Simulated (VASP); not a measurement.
**Fe2B: magnetic moments, functional by functional**

Aim: the magnetic moments of Fe2B at several levels of theory. The starting structure is a measured crystal structure from the Crystallography Open Database. The reference starts from ferromagnetic moments.

Main program and level: VASP 6.6.1; Kohn-Sham DFT with plane waves and PAW; PBEsol, LDA, PBE, r2SCAN, PBEsol + spin-orbit coupling and HSE06.

The database entry behind the starting cell differs from later determinations by our own check (0.1 to 0.3 % short, probably kX units), so it need not match the best structure at ambient conditions.

## 1. Starting point

It takes space group I4/mcm (No. 140, tetragonal). The conventional cell has a = 5.099 Å, b = 5.099 Å, c = 4.240 Å, α = 90.00°, β = 90.00°, γ = 90.00°. Nearest to Fe lie 4 B at 2.18 Å and 3 Fe at 2.41 to 2.43 Å. Nearest to B lie 2 B at 2.12 Å and 8 Fe at 2.18 Å. Farther neighbours are not listed.

As a file:

```cif
data_structure
_symmetry_space_group_name_H-M 'P 1'
_symmetry_Int_Tables_number 1
_cell_length_a 4.1826
_cell_length_b 4.1826
_cell_length_c 4.1826
_cell_angle_alpha 104.887
_cell_angle_beta 104.887
_cell_angle_gamma 119.090
_cell_volume 55.12
loop_
_atom_site_label
_atom_site_type_symbol
_atom_site_fract_x
_atom_site_fract_y
_atom_site_fract_z
_atom_site_occupancy
Fe1 Fe 0.66700 0.83300 0.50000 1
Fe2 Fe 0.83300 0.33300 0.16600 1
Fe3 Fe 0.33300 0.16700 0.50000 1
Fe4 Fe 0.16700 0.66700 0.83400 1
B5 B 0.25000 0.25000 0.00000 1
B6 B 0.75000 0.75000 0.00000 1
```

## 2. Run with PBEsol

PBEsol restores the gradient expansion of exchange and is tuned for the cells of solids.

Contents of INCAR:

```
SYSTEM = Fe2B
PREC = Accurate
ENCUT = 400
EDIFF = 1E-06
NELM = 150
ISMEAR = 1
SIGMA = 0.15
LREAL = .FALSE.
ALGO = Normal
GGA = PS
NBANDS = 28
ISPIN = 2
MAGMOM = 3 3 3 3 0 0
LMAXMIX = 4
LORBIT = 11
LWAVE = .FALSE.
LCHARG = .FALSE.
KPAR = 4
```

Contents of POSCAR:

```
Fe2B
1.0
   -2.5495000000      2.5495000000      2.1200000000
    2.5495000000     -2.5495000000      2.1200000000
    2.5495000000      2.5495000000     -2.1200000000
Fe B
4 2
Direct
    0.6670000000      0.8330000000      0.5000000000
    0.8330000000      0.3330000000      0.1660000000
    0.3330000000      0.1670000000      0.5000000000
    0.1670000000      0.6670000000      0.8340000000
    0.2500000000      0.2500000000      0.0000000000
    0.7500000000      0.7500000000      0.0000000000
```

Contents of KPOINTS:

```
Automatic mesh
0
Gamma
10 10 10
0 0 0
```

PAW data sets: Fe and B (PBE family, release 64).

Launch:

```sh
$ mpirun -np 4 vasp_std
```

The log of the run:

```text
[banner, memory and clock lines left out]
running    4 mpi-ranks, on    1 nodes
 distrk:  each k-point on    1 cores,    4 groups
 distr:  one band on    1 cores,    1 groups

 POSCAR found type information on POSCAR FeB
 POSCAR found :  2 types and       6 ions
|                                                                             |
|               ----> ADVICE to this user running VASP <----                  |
|                                                                             |
|     You enforced a specific xc type in the INCAR file but a different       |
|     [... a line on the potential file left out ...]
|     I HOPE YOU KNOW WHAT YOU ARE DOING!                                     |
|                                                                             |

 LDA part: xc-table for (Slater+PW92), standard interpolation
 POSCAR, INCAR and KPOINTS ok, starting setup
 FFT: planning ... GRIDC
 FFT: planning ... GRID_SOFT
 FFT: planning ... GRID
 WAVECAR not read
 entering main loop
       N       E                     dE             d eps       ncg     rms          rms(c)
DAV:   1     0.242402586195E+03    0.24240E+03   -0.13960E+04 11424   0.141E+03
DAV:   2    -0.399855503280E+02   -0.28239E+03   -0.26809E+03 11428   0.338E+02
DAV:   3    -0.602549528942E+02   -0.20269E+02   -0.18588E+02 13540   0.111E+02
DAV:   4    -0.611766147887E+02   -0.92166E+00   -0.90326E+00 15228   0.230E+01
DAV:   5    -0.611976750248E+02   -0.21060E-01   -0.21024E-01 14568   0.304E+00    0.338E+01
DAV:   6    -0.560625463618E+02    0.51351E+01   -0.10368E+02 15820   0.134E+02    0.199E+01
DAV:   7    -0.519122337054E+02    0.41503E+01   -0.21738E+01 14000   0.671E+01    0.889E+00
DAV:   8    -0.519344386776E+02   -0.22205E-01   -0.14167E+00 13336   0.812E+00    0.328E+00
DAV:   9    -0.518588484191E+02    0.75590E-01   -0.14787E-01 14960   0.494E+00    0.107E+00
DAV:  10    -0.518515679051E+02    0.72805E-02   -0.12353E-02 13996   0.916E-01    0.379E-01
DAV:  11    -0.518506122801E+02    0.95562E-03   -0.17260E-03 12424   0.450E-01    0.961E-02
DAV:  12    -0.518506143337E+02   -0.20536E-05   -0.81730E-05 15232   0.813E-02    0.377E-02
DAV:  13    -0.518506176024E+02   -0.32687E-05   -0.22283E-05 15800   0.392E-02    0.148E-02
DAV:  14    -0.518506180532E+02   -0.45078E-06   -0.30255E-06  9076   0.217E-02
   1 F= -.51850618E+02 E0= -.51850656E+02  d E =0.112672E-03  mag=     7.4301
```

Elapsed: 39 s, on 4 MPI ranks of AMD EPYC 9R45, shared host; peak memory 1.1 GiB.

Lines that name or quote the potential files are left out of all logs, and their timing lines are given in words.

OUTCAR, selected parts (step 2):

```text
ion  position               nearest neighbor table
   1  0.667  0.833  0.500-   5 2.18   6 2.18   6 2.18   5 2.18   3 2.41   3 2.43   3 2.43   4 2.69
                             2 2.69   2 2.69   4 2.69   4 2.72   2 2.72   4 2.72   2 2.72
   2  0.833  0.333  0.166-   5 2.18   6 2.18   6 2.18   5 2.18   4 2.41   4 2.43   4 2.43   1 2.69
                             3 2.69   3 2.69   1 2.69   3 2.72   1 2.72   3 2.72   1 2.72
   3  0.333  0.167  0.500-   6 2.18   5 2.18   5 2.18   6 2.18   1 2.41   1 2.43   1 2.43   2 2.69
                             4 2.69   4 2.69   2 2.69   2 2.72   4 2.72   4 2.72   2 2.72
   4  0.167  0.667  0.834-   6 2.18   5 2.18   5 2.18   6 2.18   2 2.41   2 2.43   2 2.43   3 2.69
                             1 2.69   1 2.69   3 2.69   3 2.72   1 2.72   1 2.72   3 2.72
   5  0.250  0.250  0.000-   6 2.12   6 2.12   2 2.18   3 2.18   4 2.18   2 2.18   3 2.18   4 2.18
                             1 2.18   1 2.18
   6  0.750  0.750  0.000-   5 2.12   5 2.12   1 2.18   2 2.18   4 2.18   3 2.18   1 2.18   3 2.18
                             4 2.18   2 2.18

  LATTYP: Found a body centered tetragonal cell.
 ALAT       =     5.0990000000
 C/A-ratio  =     0.8315355952

 Subroutine GETGRP returns: Found 16 space group operations
 (whereof  8 operations were pure point group operations)

The static configuration has the point symmetry C_4h.
 The point group associated with its full space group is D_4h.

 Found    102 irreducible k-points:

   k-points           NKPTS =    102   k-points in BZ     NKDIM =    102   number of bands    NBANDS=     28

   dimension x,y,z NGX =    28 NGY =   28 NGZ =   28
   dimension x,y,z NGXF=    56 NGYF=   56 NGZF=   56

   ENCUT  =  400.0 eV  29.40 Ry    5.42 a.u.   6.82  6.82  6.82*2*pi/ulx,y,z

   NELECT =      38.0000    total number of electrons

 k-points in reciprocal lattice and weights: Automatic mesh
   0.00000000  0.00000000  0.00000000       0.001
   0.10000000  0.00000000 -0.00000000       0.008
   0.20000000  0.00000000 -0.00000000       0.008
   0.30000000  0.00000000  0.00000000       0.008
   0.40000000  0.00000000  0.00000000       0.008
   0.50000000  0.00000000 -0.00000000       0.004
   0.10000000  0.10000000 -0.00000000       0.008
   0.20000000  0.10000000 -0.00000000       0.016
   0.30000000  0.10000000 -0.00000000       0.016
[...]
-0.40000000 -0.40000000  0.40000000       0.002
   0.50000000  0.50000000  0.50000000       0.001

 average (electrostatic) potential at core
       1 -42.3034       2 -42.3034       3 -42.3034       4 -42.3034       5 -26.0191
       6 -26.0191

 E-fermi :   6.8814

 spin component 1
 k-point     1 :       0.0000    0.0000    0.0000
  band No.  band energies     occupation
    ...
     17       5.0688      1.00000
     18       5.3019      1.00000
     19       5.8666      1.00000
     20       5.8666      1.00000
     21       6.3082      1.00000
     22       7.2854     -0.00047
     23       8.3606     -0.00000
     24       8.3606     -0.00000
     25       9.8618     -0.00000
     26       9.8618     -0.00000
    ...

 k-point     2 :       0.1000    0.0000   -0.0000
  band No.  band energies     occupation
    ...
     17       5.1104      1.00000
     18       5.4160      1.00000
     19       5.8509      1.00000
     20       5.8700      1.00000
     21       6.2523      1.00000
     22       7.2200     -0.00319
     23       8.0867     -0.00000
     24       8.1293     -0.00000
     25       9.6284     -0.00000
     26       9.8987      0.00000
    ...

 k-point     3 :       0.2000    0.0000   -0.0000
  band No.  band energies     occupation
    ...
     17       5.2539      1.00000
     18       5.5872      1.00000
     19       5.8234      1.00000
     20       5.8914      1.00000
     21       6.1092      1.00000
     22       6.8943      0.42738
     23       7.5711     -0.00000
     24       7.9615     -0.00000
     25       8.9261     -0.00000
     26       9.8507     -0.00000
    ...

 k-point     4 :       0.3000    0.0000    0.0000
  band No.  band energies     occupation
    ...
     18       5.6627      1.00000
     19       5.7964      1.00000
     20       5.9251      1.00000
     21       5.9807      1.00000
     22       6.4583      1.00025
     23       7.1212     -0.02311
     24       7.9390     -0.00000
     25       8.1850     -0.00000
     26       9.6431     -0.00000
     27      11.7816      0.00000
    ...

 k-point     5 :       0.4000    0.0000    0.0000
  band No.  band energies     occupation
    ...
     19       5.8802      1.00000
     20       5.9437      1.00000
     21       5.9643      1.00000
     22       6.1819      1.00000
     23       6.7669      0.98003
     24       7.0872     -0.03274
     25       8.4971     -0.00000
     26       9.3116     -0.00000
     27      12.2643      0.00000
     28      12.7161      0.00000

 k-point     6 :       0.5000    0.0000   -0.0000
  band No.  band energies     occupation
    ...
     20       5.9788      1.00000
     21       6.1981      1.00000
     22       6.1981      1.00000
     23       6.5228      1.00186
     24       6.5228      1.00186
     25       8.9096     -0.00000
     26       8.9096     -0.00000
     27      13.0036      0.00000
     28      13.0079      0.00000

  Total       -5.1833210     -5.1833210     -4.2965664      0.0000000      0.0000000      0.0000000
  in kB     -150.6651494   -150.6651494   -124.8895847      0.0000000      0.0000000      0.0000000
  external PRESSURE =    -142.0732945 kB  Pullay stress =       0.0000000 kB

  energy-cutoff  :      400.00
  volume of cell :       55.12
      direct lattice vectors                 reciprocal lattice vectors
    -2.549500000  2.549500000  2.120000000     0.000000000  0.196116886  0.235849057
     2.549500000 -2.549500000  2.120000000     0.196116886  0.000000000  0.235849057
     2.549500000  2.549500000 -2.120000000     0.196116886  0.196116886  0.000000000

 POSITION                                       TOTAL-FORCE (eV/Angst)
 -----------------------------------------------------------------------------------
      1.69797      0.85153      2.12000         0.032711     -0.032711      0.000000
     -0.85153      1.69797      2.12000         0.032711      0.032711      0.000000
      0.85153      1.69797      0.00000        -0.032711      0.032711      0.000000
      3.40103      0.85153      0.00000        -0.032711     -0.032711     -0.000000
      0.00000      0.00000      1.06000        -0.000000      0.000000      0.000000
      0.00000      0.00000      3.18000        -0.000000      0.000000      0.000000
 -----------------------------------------------------------------------------------
    total drift:                               -0.000000     -0.000000      0.000000

  FREE ENERGIE OF THE ION-ELECTRON SYSTEM (eV)
  ---------------------------------------------------
  free  energy   TOTEN  =       -51.8506180532 eV

  energy  without entropy=      -51.8507307252  energy(sigma->0) =      -51.85065561

 total charge
# of ion       s       p       d       tot
------------------------------------------
    1        0.465   0.646   6.333   7.444
    2        0.465   0.646   6.333   7.444
    3        0.465   0.646   6.333   7.444
    4        0.465   0.646   6.333   7.444
    5        0.675   1.118   0.000   1.793
    6        0.675   1.118   0.000   1.793
--------------------------------------------------
tot          3.212   4.820  25.331  33.363

 magnetization (x)
# of ion       s       p       d       tot
------------------------------------------
    1       -0.003  -0.027   1.945   1.915
    2       -0.003  -0.027   1.945   1.915
    3       -0.003  -0.027   1.945   1.915
    4       -0.003  -0.027   1.945   1.915
    5       -0.024  -0.093   0.000  -0.117
    6       -0.024  -0.093   0.000  -0.117
--------------------------------------------------
tot         -0.062  -0.292   7.781   7.427

[... 6 further parts left out ...]
```

The PAW data sets were made with PBE, which is usual practice but a small mismatch for other functionals. At this level the cell is under a tension of 14.2 GPa, so at these settings it is away from equilibrium.

PBEsol: the moments inside the Fe spheres have a mean size of 1.92 μB, and the cell carries 7.43 μB, with no gap.

## 3. Run with LDA

LDA, the lowest rung, knows the local density alone.

Changes to INCAR since step 2:

```diff
@@ -9,3 +9,3 @@
 ALGO = Normal
-GGA = PS
+GGA = CA
 NBANDS = 28
```

POSCAR is that of step 2.

KPOINTS is that of step 2.

PAW data sets: Fe and B (LDA family, release 64).

Launch:

```sh
$ mpirun -np 4 vasp_std
```

The log of the run:

```text
[banner, memory and clock lines left out]
running    4 mpi-ranks, on    1 nodes
[...]
LDA part: xc-table for (Slater(with rela. corr.)+CA(PZ))
 , standard interpolation
 POSCAR, INCAR and KPOINTS ok, starting setup
[...]
entering main loop
       N       E                     dE             d eps       ncg     rms          rms(c)
DAV:   1     0.248382918964E+03    0.24838E+03   -0.13827E+04 11424   0.145E+03
DAV:   2    -0.406720750386E+02   -0.28905E+03   -0.27499E+03 11428   0.345E+02
DAV:   3    -0.620695059582E+02   -0.21397E+02   -0.19517E+02 14268   0.117E+02
DAV:   4    -0.630608716997E+02   -0.99137E+00   -0.96840E+00 15992   0.251E+01
[...]
DAV:  12    -0.539232464129E+02   -0.11734E-05   -0.86702E-05 16092   0.962E-02    0.356E-02
DAV:  13    -0.539232478137E+02   -0.14008E-05   -0.76340E-06 13940   0.308E-02    0.132E-02
DAV:  14    -0.539232473417E+02    0.47195E-06   -0.22418E-06  8000   0.241E-02
   1 F= -.53923247E+02 E0= -.53923377E+02  d E =0.389942E-03  mag=     6.5549
```

Elapsed: 37 s, on 4 MPI ranks; peak memory 0.98 GiB.

Parts of OUTCAR (step 3):

```text
  Total       -8.8540996     -8.8540996     -8.0123185      0.0000000      0.0000000      0.0000000
  in kB     -257.3647707   -257.3647707   -232.8964691      0.0000000      0.0000000      0.0000000
  external PRESSURE =    -249.2086701 kB  Pullay stress =       0.0000000 kB

 POSITION                                       TOTAL-FORCE (eV/Angst)
 -----------------------------------------------------------------------------------
      1.69797      0.85153      2.12000         0.034121     -0.034121     -0.000000
     -0.85153      1.69797      2.12000         0.034121      0.034121      0.000000
      0.85153      1.69797      0.00000        -0.034121      0.034121     -0.000000
      3.40103      0.85153      0.00000        -0.034121     -0.034121     -0.000000
      0.00000      0.00000      1.06000        -0.000000     -0.000000     -0.000000
      0.00000      0.00000      3.18000        -0.000000      0.000000     -0.000000
 -----------------------------------------------------------------------------------
    total drift:                               -0.000000     -0.000000      0.000000

  FREE ENERGIE OF THE ION-ELECTRON SYSTEM (eV)
  ---------------------------------------------------
  free  energy   TOTEN  =       -53.9232473417 eV

  energy  without entropy=      -53.9236372833  energy(sigma->0) =      -53.92337732

 magnetization (x)
# of ion       s       p       d       tot
------------------------------------------
    1       -0.003  -0.019   1.696   1.673
    2       -0.003  -0.019   1.696   1.673
    3       -0.003  -0.019   1.696   1.673
    4       -0.003  -0.019   1.696   1.673
    5       -0.019  -0.071   0.000  -0.091
    6       -0.019  -0.071   0.000  -0.091
--------------------------------------------------
tot         -0.051  -0.220   6.783   6.512

[... 2 parts as in an earlier step ...]

[... 1 further part left out ...]
[key lines of the parts left out:]
E-fermi :   6.8418
```

LDA: the moments inside the Fe spheres have a mean size of 1.67 μB, and the cell carries 6.55 μB, with no gap.

## 4. Run with PBE

PBE, the usual starting point, adds the gradient of the density.

Changes to INCAR since step 3:

```diff
@@ -9,3 +9,3 @@
 ALGO = Normal
-GGA = CA
+GGA = PE
 NBANDS = 28
```

POSCAR is that of step 3.

KPOINTS is that of step 3.

PAW data sets: Fe and B (PBE family, release 64).

Launch:

```sh
$ mpirun -np 4 vasp_std
```

The log of the run:

```text
[banner, memory and clock lines left out]
running    4 mpi-ranks, on    1 nodes
[...]
LDA part: xc-table for (Slater+PW92), standard interpolation
 POSCAR, INCAR and KPOINTS ok, starting setup
[...]
entering main loop
       N       E                     dE             d eps       ncg     rms          rms(c)
DAV:   1     0.245518687686E+03    0.24552E+03   -0.13994E+04 11424   0.141E+03
DAV:   2    -0.359188964970E+02   -0.28144E+03   -0.26718E+03 11428   0.338E+02
DAV:   3    -0.561499973741E+02   -0.20231E+02   -0.18548E+02 13460   0.111E+02
DAV:   4    -0.570695558293E+02   -0.91956E+00   -0.90197E+00 15272   0.229E+01
[...]
DAV:  12    -0.482044493337E+02   -0.11934E-04   -0.95798E-05 14656   0.869E-02    0.400E-02
DAV:  13    -0.482044515548E+02   -0.22211E-05   -0.24647E-05 15640   0.398E-02    0.142E-02
DAV:  14    -0.482044510918E+02    0.46301E-06   -0.35317E-06  9468   0.225E-02
   1 F= -.48204451E+02 E0= -.48204509E+02  d E =0.173015E-03  mag=     7.6143
```

Elapsed: 38 s, on 4 MPI ranks; peak memory 1.1 GiB; 2.5 min of CPU time.

From OUTCAR (step 4):

```text
  Total       -1.9724750     -1.9724750     -1.1665283      0.0000000      0.0000000      0.0000000
  in kB      -57.3345226    -57.3345226    -33.9078289      0.0000000      0.0000000      0.0000000
  external PRESSURE =     -49.5256247 kB  Pullay stress =       0.0000000 kB

 POSITION                                       TOTAL-FORCE (eV/Angst)
 -----------------------------------------------------------------------------------
      1.69797      0.85153      2.12000         0.025744     -0.025744     -0.000000
     -0.85153      1.69797      2.12000         0.025744      0.025744      0.000000
      0.85153      1.69797      0.00000        -0.025744      0.025744     -0.000000
      3.40103      0.85153      0.00000        -0.025744     -0.025744      0.000000
      0.00000      0.00000      1.06000        -0.000000     -0.000000      0.000000
      0.00000      0.00000      3.18000        -0.000000     -0.000000      0.000000
 -----------------------------------------------------------------------------------
    total drift:                               -0.000000     -0.000000      0.000000

  FREE ENERGIE OF THE ION-ELECTRON SYSTEM (eV)
  ---------------------------------------------------
  free  energy   TOTEN  =       -48.2044510918 eV

  energy  without entropy=      -48.2046241071  energy(sigma->0) =      -48.20450876

 magnetization (x)
# of ion       s       p       d       tot
------------------------------------------
    1       -0.003  -0.028   2.002   1.971
    2       -0.003  -0.028   2.002   1.971
    3       -0.003  -0.028   2.002   1.971
    4       -0.003  -0.028   2.002   1.971
    5       -0.026  -0.099   0.000  -0.125
    6       -0.026  -0.099   0.000  -0.125
--------------------------------------------------
tot         -0.064  -0.312   8.008   7.632

[... 2 parts as in an earlier step ...]

[... 1 further part left out ...]
[key lines of the parts left out:]
E-fermi :   7.0228
```

PBE: the moments inside the Fe spheres have a mean size of 1.97 μB, and the cell carries 7.61 μB, with no gap.

[end of part 1 of 2]

[Lines on the potential files, build, host, timing and source positions are cut from VASP's logs without a mark.]

[Logs are printed without paths, hosts, clocks, repeated set-up lines and the standing remarks that a program may print on its own settings, such as how far it seeks lower states.]

[Hosts, paths, dates, database ids (printed as entryN), source tags and the programs' standing remarks are cut or masked in the printed files.]
